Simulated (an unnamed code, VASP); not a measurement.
# Al2O3 (amorphous Al2O3): VASP beside the unnamed code

One calculation is typed for both programs; each brings its own data sets. How far apart do they land? Of the first pair: The structure shown is the start of the unnamed-code relaxation below; VASP solves that cell, so the two are compared at the walk's first step.

Method: plane waves, with VASP 6.6.1 beside it; PBE, in the unnamed code.

## (1) The structure

The cell holds 155 atoms: 62 Al and 93 O. Cell: a = 12.482 Å, b = 12.482 Å, c = 12.482 Å, α = 90.0°, β = 90.0°, γ = 90.0°. As first built, before any earlier steps moved the atoms or strained the cell (in the runner's words): 155 atoms (62 Al, 93 O) placed at random at 2.7 g/cm^3, melted at 5000 K for 10 ps at fixed volume with the Morse and Coulomb pair potential with partial charges (Pedone, Malavasi, Menziani, Cormack and Segre, J. Phys. Chem. B 110, 11780 (2006)). Quenched from 5000 K to 300 K at 20 K/ps and fixed volume, held 5 ps, then minimised at fixed cell.

## (2) the unnamed code: relaxation, PBE

The unnamed code runs on its default PAW (the set named soft_2) files.

The two programs are compared at the cell with which this relaxation starts, whose forces are those of its first step.

input.yaml

```yaml
crystal:
  lattice:
    - [12.4819, 0.0, 0.0]
    - [0.0, 12.4819, 0.0]
    - [0.0, 0.0, 12.4819]
  atoms:
    - { symbol: Al, position: [0.30669, 0.67141, 0.01968] }
    - { symbol: Al, position: [0.86345, 0.92857, 0.45912] }
    - { symbol: Al, position: [0.18981, 0.59319, 0.81292] }
    - { symbol: Al, position: [0.43655, 0.87144, 0.52953] }
    - { symbol: Al, position: [0.02913, 0.76076, 0.6926] }
    - { symbol: Al, position: [0.56347, 0.35111, 0.94566] }
    - { symbol: Al, position: [0.94434, 0.85261, 0.90468] }
    - { symbol: Al, position: [0.05765, 0.57047, 0.47701] }
    - { symbol: Al, position: [0.26615, 0.26121, 0.42547] }
    - { symbol: Al, position: [0.82457, 0.21731, 0.2295] }
    - { symbol: Al, position: [0.42873, 0.92094, 0.26886] }
    - { symbol: Al, position: [0.62018, 0.69063, 0.55753] }
    - { symbol: Al, position: [0.19181, 0.05155, 0.17968] }
    - { symbol: Al, position: [0.20817, 0.21895, 0.97682] }
    - { symbol: Al, position: [0.45393, 0.44377, 0.50152] }
    - { symbol: Al, position: [0.07127, 0.30999, 0.56341] }
    - { symbol: Al, position: [0.32226, 0.01003, 0.96869] }
    - { symbol: Al, position: [0.94127, 0.01663, 0.16559] }
    - { symbol: Al, position: [0.19588, 0.86483, 0.53006] }
    - { symbol: Al, position: [0.79574, 0.88213, 0.72369] }
    - { symbol: Al, position: [0.60588, 0.53106, 0.34182] }
    - { symbol: Al, position: [0.59249, 0.73239, 0.77927] }
    - { symbol: Al, position: [0.63615, 0.30761, 0.35177] }
    - { symbol: Al, position: [0.40143, 0.6582, 0.24762] }
    - { symbol: Al, position: [0.73916, 0.9342, 0.03046] }
    - { symbol: Al, position: [0.27901, 0.02286, 0.39339] }
    - { symbol: Al, position: [0.04146, 0.16798, 0.76704] }
    - { symbol: Al, position: [0.46888, 0.20494, 0.47614] }
    - { symbol: Al, position: [0.08983, 0.42347, 0.28892] }
    - { symbol: Al, position: [0.23227, 0.11591, 0.61948] }
[... 119 atom lines left out ...]
    - { symbol: O, position: [0.81712, 0.40729, 0.49408] }
    - { symbol: O, position: [0.6978, 0.38048, 0.91464] }
    - { symbol: O, position: [0.59952, 0.36525, 0.23433] }
    - { symbol: O, position: [0.08033, 0.5064, 0.80143] }
    - { symbol: O, position: [0.73971, 0.59828, 0.57925] }
    - { symbol: O, position: [0.32926, 0.15366, 0.93351] }
kpoints:
  mp_grid: { grid: [1, 1, 1] }
hamiltonian:
  xc: pbe
scf:
  occupations: { method: fixed }
output:
  forces: true
relax:
  f_tol: 0.05
  max_steps: 150
  cell: {}
```

On the command line:

```
dft run input.yaml --threads 4 --pin off --max-ram 8192MiB --backend cpu --events-out ev --progress --plain --runs-dir out
```

Numbers of over 12 decimals in the logs are rounded to 6 here.

What it wrote:

```text
Engine: dft, aarch64-unknown-linux-gnu
Pseudopotentials: kind: paw
Pseudopotential: Al, paw, valence charge 3, recommended cutoff 420 eV (normal), Al.paw
Pseudopotential: O, paw, valence charge 6, recommended cutoff 420 eV (normal), O.paw
Functional definition: PBE
  parameter kappa = 0.804
  parameter beta = 0.066725
  exchange = pbe_x(kappa = kappa, mu = beta*pi^2/3)
  correlation = pbe_c(beta = beta)
Crystal: 155 atoms, lattice volume = 1944.653 Å³
Basis set: ecut = 420 eV, 38089 PW (Γ), exchange–correlation on 180×180×180 points (8 copies of the dense FFT grid, shifted against one another)
Bands: 527, of which v1, the nominal top of the filled ones, is band 372 counted from 1 (371 counted from 0)
Symmetry: 1 space group operations
Space group: P1 (ITA 1), of the structure as read, at distance tolerance 1.2e-4 Å
k-points: 1
Non-local potential: Al, projectors of the file, l = 0: 2, l = 1: 2, l = 2: 1
Non-local potential: O, projectors of the file, l = 0: 2, l = 1: 2, l = 2: 1
PAW form: soft (Blöchl's): semilocal exchange-correlation on the pseudo side does not see the compensation charge
PAW one-centre angular grid: Al, 110 points (default); XC on 64 Gauss nodes
PAW one-centre angular grid: O, 110 points (default); XC on 64 Gauss nodes
Initial density: superposition of atomic densities (neutral atoms: chi_scale 0, normalization atom), corrected by the library's trained network
Initial wavefunctions: pseudopotential atomic-orbital guess
Functional: x = pbe(κ = 0.804, μ = 0.219515), c = pbe(β = 0.066725)
SCF iter   1: F=—  HF=-86304.303664 eV  |F-HF|=—  |Δ(HF+E_count)|=         —  Δρ=2.39e-3  dr2=2.48e-1  ethr=1.77e-3  ⟨swp⟩=5.0  Hψ=1684  notcnv=0  defer=150
preconditioner: auto → Resta (q_TF=auto, 2.325 Å⁻¹)  ε∞=3.2  [insulator: Δε(μ)=3.079 eV  Ē_g=15.335 eV  n_scr=436 (ndim 8)  ℏωp=23.0 eV  f_vac=0.088  ε∞_Penn≈3.2]
SCF iter   2: F=—  HF=-86304.265683 eV  |F-HF|=—  |Δ(HF+E_count)|=   3.80e-2  Δρ=1.37e-3  dr2=6.28e-2  ethr=3.34e-5  ⟨swp⟩=3.0  Hψ=820  notcnv=0  defer=153
SCF iter   3: F=—  HF=-86304.260375 eV  |F-HF|=—  |Δ(HF+E_count)|=   5.31e-3  Δρ=6.65e-4  dr2=1.81e-2  ethr=8.44e-6  ⟨swp⟩=3.0  Hψ=669  notcnv=0  defer=114
automatic band count: iteration 3 solves 488 bands in place of 527: the levels show a gap, and the empty bands left out lie too high to hold charge; the band table lists the bands solved (type scf.n_extra_bands for more)
SCF iter   4: F=—  HF=-86304.256758 eV  |F-HF|=—  |Δ(HF+E_count)|=   3.62e-3  Δρ=2.24e-4  dr2=1.20e-3  ethr=2.43e-6  ⟨swp⟩=3.0  Hψ=664  notcnv=0  defer=114
SCF iter   5: F=—  HF=-86304.256801 eV  |F-HF|=—  |Δ(HF+E_count)|=   4.34e-5  Δρ=1.59e-4  dr2=4.02e-4  ethr=1.62e-7  ⟨swp⟩=2.0  Hψ=700  notcnv=0  defer=114
SCF iter   6: F=—  HF=-86304.256748 eV  |F-HF|=—  |Δ(HF+E_count)|=   5.36e-5  Δρ=3.78e-5  dr2=3.27e-5  ethr=5.40e-8  ⟨swp⟩=2.0  Hψ=700  notcnv=0  defer=114
SCF iter   7: F=—  HF=-86304.260476 eV  |F-HF|=—  |Δ(HF+E_count)|=   3.73e-3  Δρ=1.44e-5  dr2=4.25e-6  ethr=4.39e-9  ⟨swp⟩=2.0  Hψ=859  notcnv=0  defer=109
SCF iter   8: F=—  HF=-86304.260479 eV  |F-HF|=—  |Δ(HF+E_count)|=   2.66e-6  Δρ=1.15e-5  dr2=2.07e-6  ethr=5.71e-10  ⟨swp⟩=2.0  Hψ=751  notcnv=0  defer=109
SCF iter   9: F=-86304.260478 eV  HF=-86304.260478 eV  |F-HF|=3.65e-8  |Δ(HF+E_count)|=   1.82e-7  Δρ=2.08e-6  dr2=8.14e-8  ethr=1.34e-11  ⟨swp⟩=3.0  Hψ=1722  notcnv=0
SCF 1 converged in 9 iterations: F = -86304.260478 eV  dr2 = 8.14e-8
  greatest PAW one-centre occupation: 0.863 electrons in one spin orbital (limit 2), on the O atom at site 130 (counted from 0), in its partial waves of l = 0
relax step   1: F+E_penalty+E_count = -86304.26047847 eV  Δ(F+E_penalty+E_count) = +0.000e0 eV  max|allowed force component| = 1.307e0 eV/Å  Δτ_max = 0.0000 Å  P = +1.599 GPa  Ω = 1944.653 Å³  (9 SCF iters, dr2 threshold 1.00e-7 eV, accepted)
Crystal: 155 atoms, lattice volume = 1940.955 Å³
Basis set: ecut = 420 eV, 37947 PW (Γ), exchange–correlation on 180×180×180 points (8 copies of the dense FFT grid, shifted against one another)
Initial density: handed on by an earlier stage of this run
Initial wavefunctions: those handed on with the density
iter 1 solved again at ethr=5.47e-5 eV; its pass at ethr=3.10e-3 eV (dr2=4.07e-1 eV) is discarded
SCF iter   1: F=—  HF=-86305.756426 eV  |F-HF|=—  |Δ(HF+E_count)|=         —  Δρ=4.31e-3  dr2=4.11e-1  ethr=5.47e-5  ⟨swp⟩=2.0  Hψ=1508  notcnv=0  defer=114
automatic band count: iteration 1 solves 488 bands in place of 527: the levels show a gap, and the empty bands left out lie too high to hold charge; the band table lists the bands solved (type scf.n_extra_bands for more)
preconditioner: auto → Resta (q_TF=auto, 2.325 Å⁻¹)  ε∞=3.5  [insulator: Δε(μ)=2.962 eV  Ē_g=14.605 eV  n_scr=436 (ndim 8)  ℏωp=23.0 eV  f_vac=0.087  ε∞_Penn≈3.5]
[...]
- { symbol: Al, position: [0.768573, 0.472052, 0.631357] }
    - { symbol: Al, position: [0.667264, 0.820096, 0.410057] }
    - { symbol: Al, position: [0.175911, 0.631484, 0.229808] }
    - { symbol: Al, position: [0.651167, 0.101275, 0.865881] }
    - { symbol: Al, position: [0.852081, 0.663334, 0.520434] }
    - { symbol: Al, position: [-0.00634769, 1.004269, 0.628662] }
    - { symbol: Al, position: [0.605860, 0.772667, 0.166813] }
    - { symbol: Al, position: [0.828242, 0.379958, 0.013208] }
    - { symbol: Al, position: [0.066900, 0.033776, 0.961534] }
    - { symbol: Al, position: [0.541060, 0.332787, 0.688461] }
    - { symbol: Al, position: [0.406610, 0.568932, 0.652742] }
    - { symbol: Al, position: [0.070040, 0.865854, 0.296617] }
    - { symbol: Al, position: [0.233359, 0.320966, 0.180993] }
    - { symbol: Al, position: [0.494895, 0.838544, 0.983999] }
    - { symbol: O, position: [0.099722, 0.587579, 0.097237] }
    - { symbol: O, position: [0.107525, 0.547416, 0.327305] }
    - { symbol: O, position: [0.559570, 0.979200, 0.246377] }
    - { symbol: O, position: [0.449079, 0.956797, 0.643961] }
    - { symbol: O, position: [0.906182, 0.341783, 0.898351] }
    - { symbol: O, position: [0.729402, 0.207039, 0.800632] }
    - { symbol: O, position: [0.768026, 0.291583, 0.362360] }
    - { symbol: O, position: [0.573728, 0.831449, 0.515462] }
    - { symbol: O, position: [0.324895, 0.786680, 0.546115] }
    - { symbol: O, position: [0.376413, 0.561994, 0.506032] }
    - { symbol: O, position: [0.301030, 0.628477, 0.146872] }
    - { symbol: O, position: [0.927727, 0.097276, 0.738194] }
    - { symbol: O, position: [0.808118, 0.271595, 0.103769] }
    - { symbol: O, position: [0.651330, 0.639758, 0.116551] }
    - { symbol: O, position: [0.710717, 0.0097989, 0.762919] }
    - { symbol: O, position: [0.494815, 0.307632, 0.824139] }
    - { symbol: O, position: [0.255489, 0.564623, 0.943115] }
    - { symbol: O, position: [0.808433, 0.883037, 0.900930] }
    - { symbol: O, position: [0.109976, 0.089361, 0.670243] }
    - { symbol: O, position: [0.291234, 0.576810, 0.723434] }
    - { symbol: O, position: [0.402545, 0.922481, 0.399508] }
    - { symbol: O, position: [0.848637, 0.498603, 0.082727] }
    - { symbol: O, position: [0.069204, 0.978337, 0.209210] }
    - { symbol: O, position: [0.864294, 0.442158, 0.733381] }
[...]
- { symbol: O, position: [0.459867, 0.698606, 0.015416] }
    - { symbol: O, position: [0.292645, 0.672450, 0.332553] }
    - { symbol: O, position: [0.821117, 0.412252, 0.512124] }
    - { symbol: O, position: [0.706612, 0.394914, 0.926433] }
    - { symbol: O, position: [0.593664, 0.345214, 0.211709] }
    - { symbol: O, position: [0.078084, 0.506566, 0.857103] }
    - { symbol: O, position: [0.741028, 0.604022, 0.590273] }
    - { symbol: O, position: [0.334297, 0.152272, 0.942985] }
```

Run time: 5.8 min. Hardware: 4 threads of Arm Neoverse V2, shared host; peak memory 2.6 GiB.

The column dr2 measures how far the density is from self-consistency, as an energy; F and HF (Harris–Foulkes) agree once it is small.

## (3) VASP: single point, PBE, start cell, pair 1

The same cell, functional and mesh now go to VASP, with its own data sets.

Lines of VASP's logs that name or quote its potential files are left out.

INCAR

```
SYSTEM = Al2O3
PREC = Accurate
ENCUT = 520
EDIFF = 1E-06
NELM = 120
ISMEAR = 0
SIGMA = 0.01
LREAL = Auto
ALGO = Normal
GGA = PE
NBANDS = 480
LORBIT = 11
LWAVE = .FALSE.
LCHARG = .FALSE.
ISIF = 2
LASPH = .TRUE.
GGA_COMPAT = .FALSE.
EFERMI = MIDGAP
NCORE = 4
```

POSCAR

```
Al2O3
1.0
   12.4819000000      0.0000000000      0.0000000000
    0.0000000000     12.4819000000      0.0000000000
    0.0000000000      0.0000000000     12.4819000000
Al O
62 93
Direct
    0.3066920901      0.6714122049      0.0196764916
    0.8634502760      0.9285685673      0.4591208069
    0.1898108461      0.5931869347      0.8129211098
    0.4365521275      0.8714378420      0.5295267547
    0.0291301805      0.7607575770      0.6926028890
    0.5634719073      0.3511084050      0.9456573118
    0.9443434093      0.8526105801      0.9046779737
    0.0576514793      0.5704660348      0.4770107115
    0.2661533901      0.2612102324      0.4254720836
    0.8245699773      0.2173066600      0.2295003165
    0.4287328051      0.9209415233      0.2688613112
    0.6201780178      0.6906320352      0.5575272995
    0.1918137463      0.0515466395      0.1796761711
    0.2081734351      0.2189490382      0.9768224389
    0.4539292896      0.4437705798      0.5015181984
    0.0712712007      0.3099928697      0.5634078145
    0.3222586305      0.0100305242      0.9686906641
    0.9412669546      0.0166320833      0.1655917769
    0.1958836395      0.8648282713      0.5300635320
    0.7957362261      0.8821333291      0.7236879001
    0.6058773103      0.5310569705      0.3418229596
    0.5924899254      0.7323884985      0.7792723864
    0.6361531498      0.3076134242      0.3517733678
    0.4014292696      0.6582010752      0.2476225575
    0.7391583012      0.9342007226      0.0304601062
    0.2790120094      0.0228570971      0.3933936340
    0.0414600341      0.1679792339      0.7670386720
    0.4688789367      0.2049367484      0.4761374470
    0.0898260681      0.4234691834      0.2889223596
    0.2322723303      0.1159118403      0.6194810085
[... 119 atom lines left out ...]
    0.8171191886      0.4072937614      0.4940834328
    0.6978024179      0.3804789335      0.9146363935
    0.5995160993      0.3652488804      0.2343313117
    0.0803323212      0.5063972632      0.8014324742
    0.7397111017      0.5982823128      0.5792467493
    0.3292607696      0.1536625033      0.9335117250
```

KPOINTS

```
Automatic mesh
0
Gamma
1 1 1
0 0 0
```

Potentials, in the order of the species: Al and O (PBE family, release 64).

On the command line:

```
mpirun -np 16 vasp_gam
```

What it wrote:

```text
[banner, memory and clock lines left out]
running   16 mpi-ranks, on    1 nodes
[...]
LDA part: xc-table for (Slater+PW92), standard interpolation
 POSCAR, INCAR and KPOINTS ok, starting setup
[...]
entering main loop
       N       E                     dE             d eps       ncg     rms          rms(c)
DAV:   1     0.643375895387E+04    0.64338E+04   -0.42709E+05   976   0.150E+03
DAV:   2    -0.693589742774E+03   -0.71273E+04   -0.68728E+04  1200   0.357E+02
DAV:   3    -0.130198290782E+04   -0.60839E+03   -0.60423E+03  1120   0.111E+02
DAV:   4    -0.131400121107E+04   -0.12018E+02   -0.11968E+02  1136   0.170E+01
[...]
DAV:  17    -0.113481255287E+04   -0.16493E-05   -0.82893E-05  1152   0.174E-02    0.100E-02
DAV:  18    -0.113481255312E+04   -0.24884E-06   -0.12242E-05  1128   0.610E-03    0.684E-03
DAV:  19    -0.113481255227E+04    0.84564E-06   -0.20876E-06   816   0.479E-03
   1 F= -.11348126E+04 E0= -.11348126E+04  d E =0.000000E+00
```

(Part 1 of 2 ends here.)

[Lines on the potential files, build, host, timing and source positions are cut from VASP's logs without a mark.]

[Logs are printed without paths, hosts, clocks, repeated set-up lines and the standing remarks that a program may print on its own settings, such as how far it seeks lower states.]

[Hosts, paths, dates, database ids (printed as entryN), source tags and the programs' standing remarks are cut or masked in the printed files.]

[VASP runs that did not converge can be left out without a line of their own.]
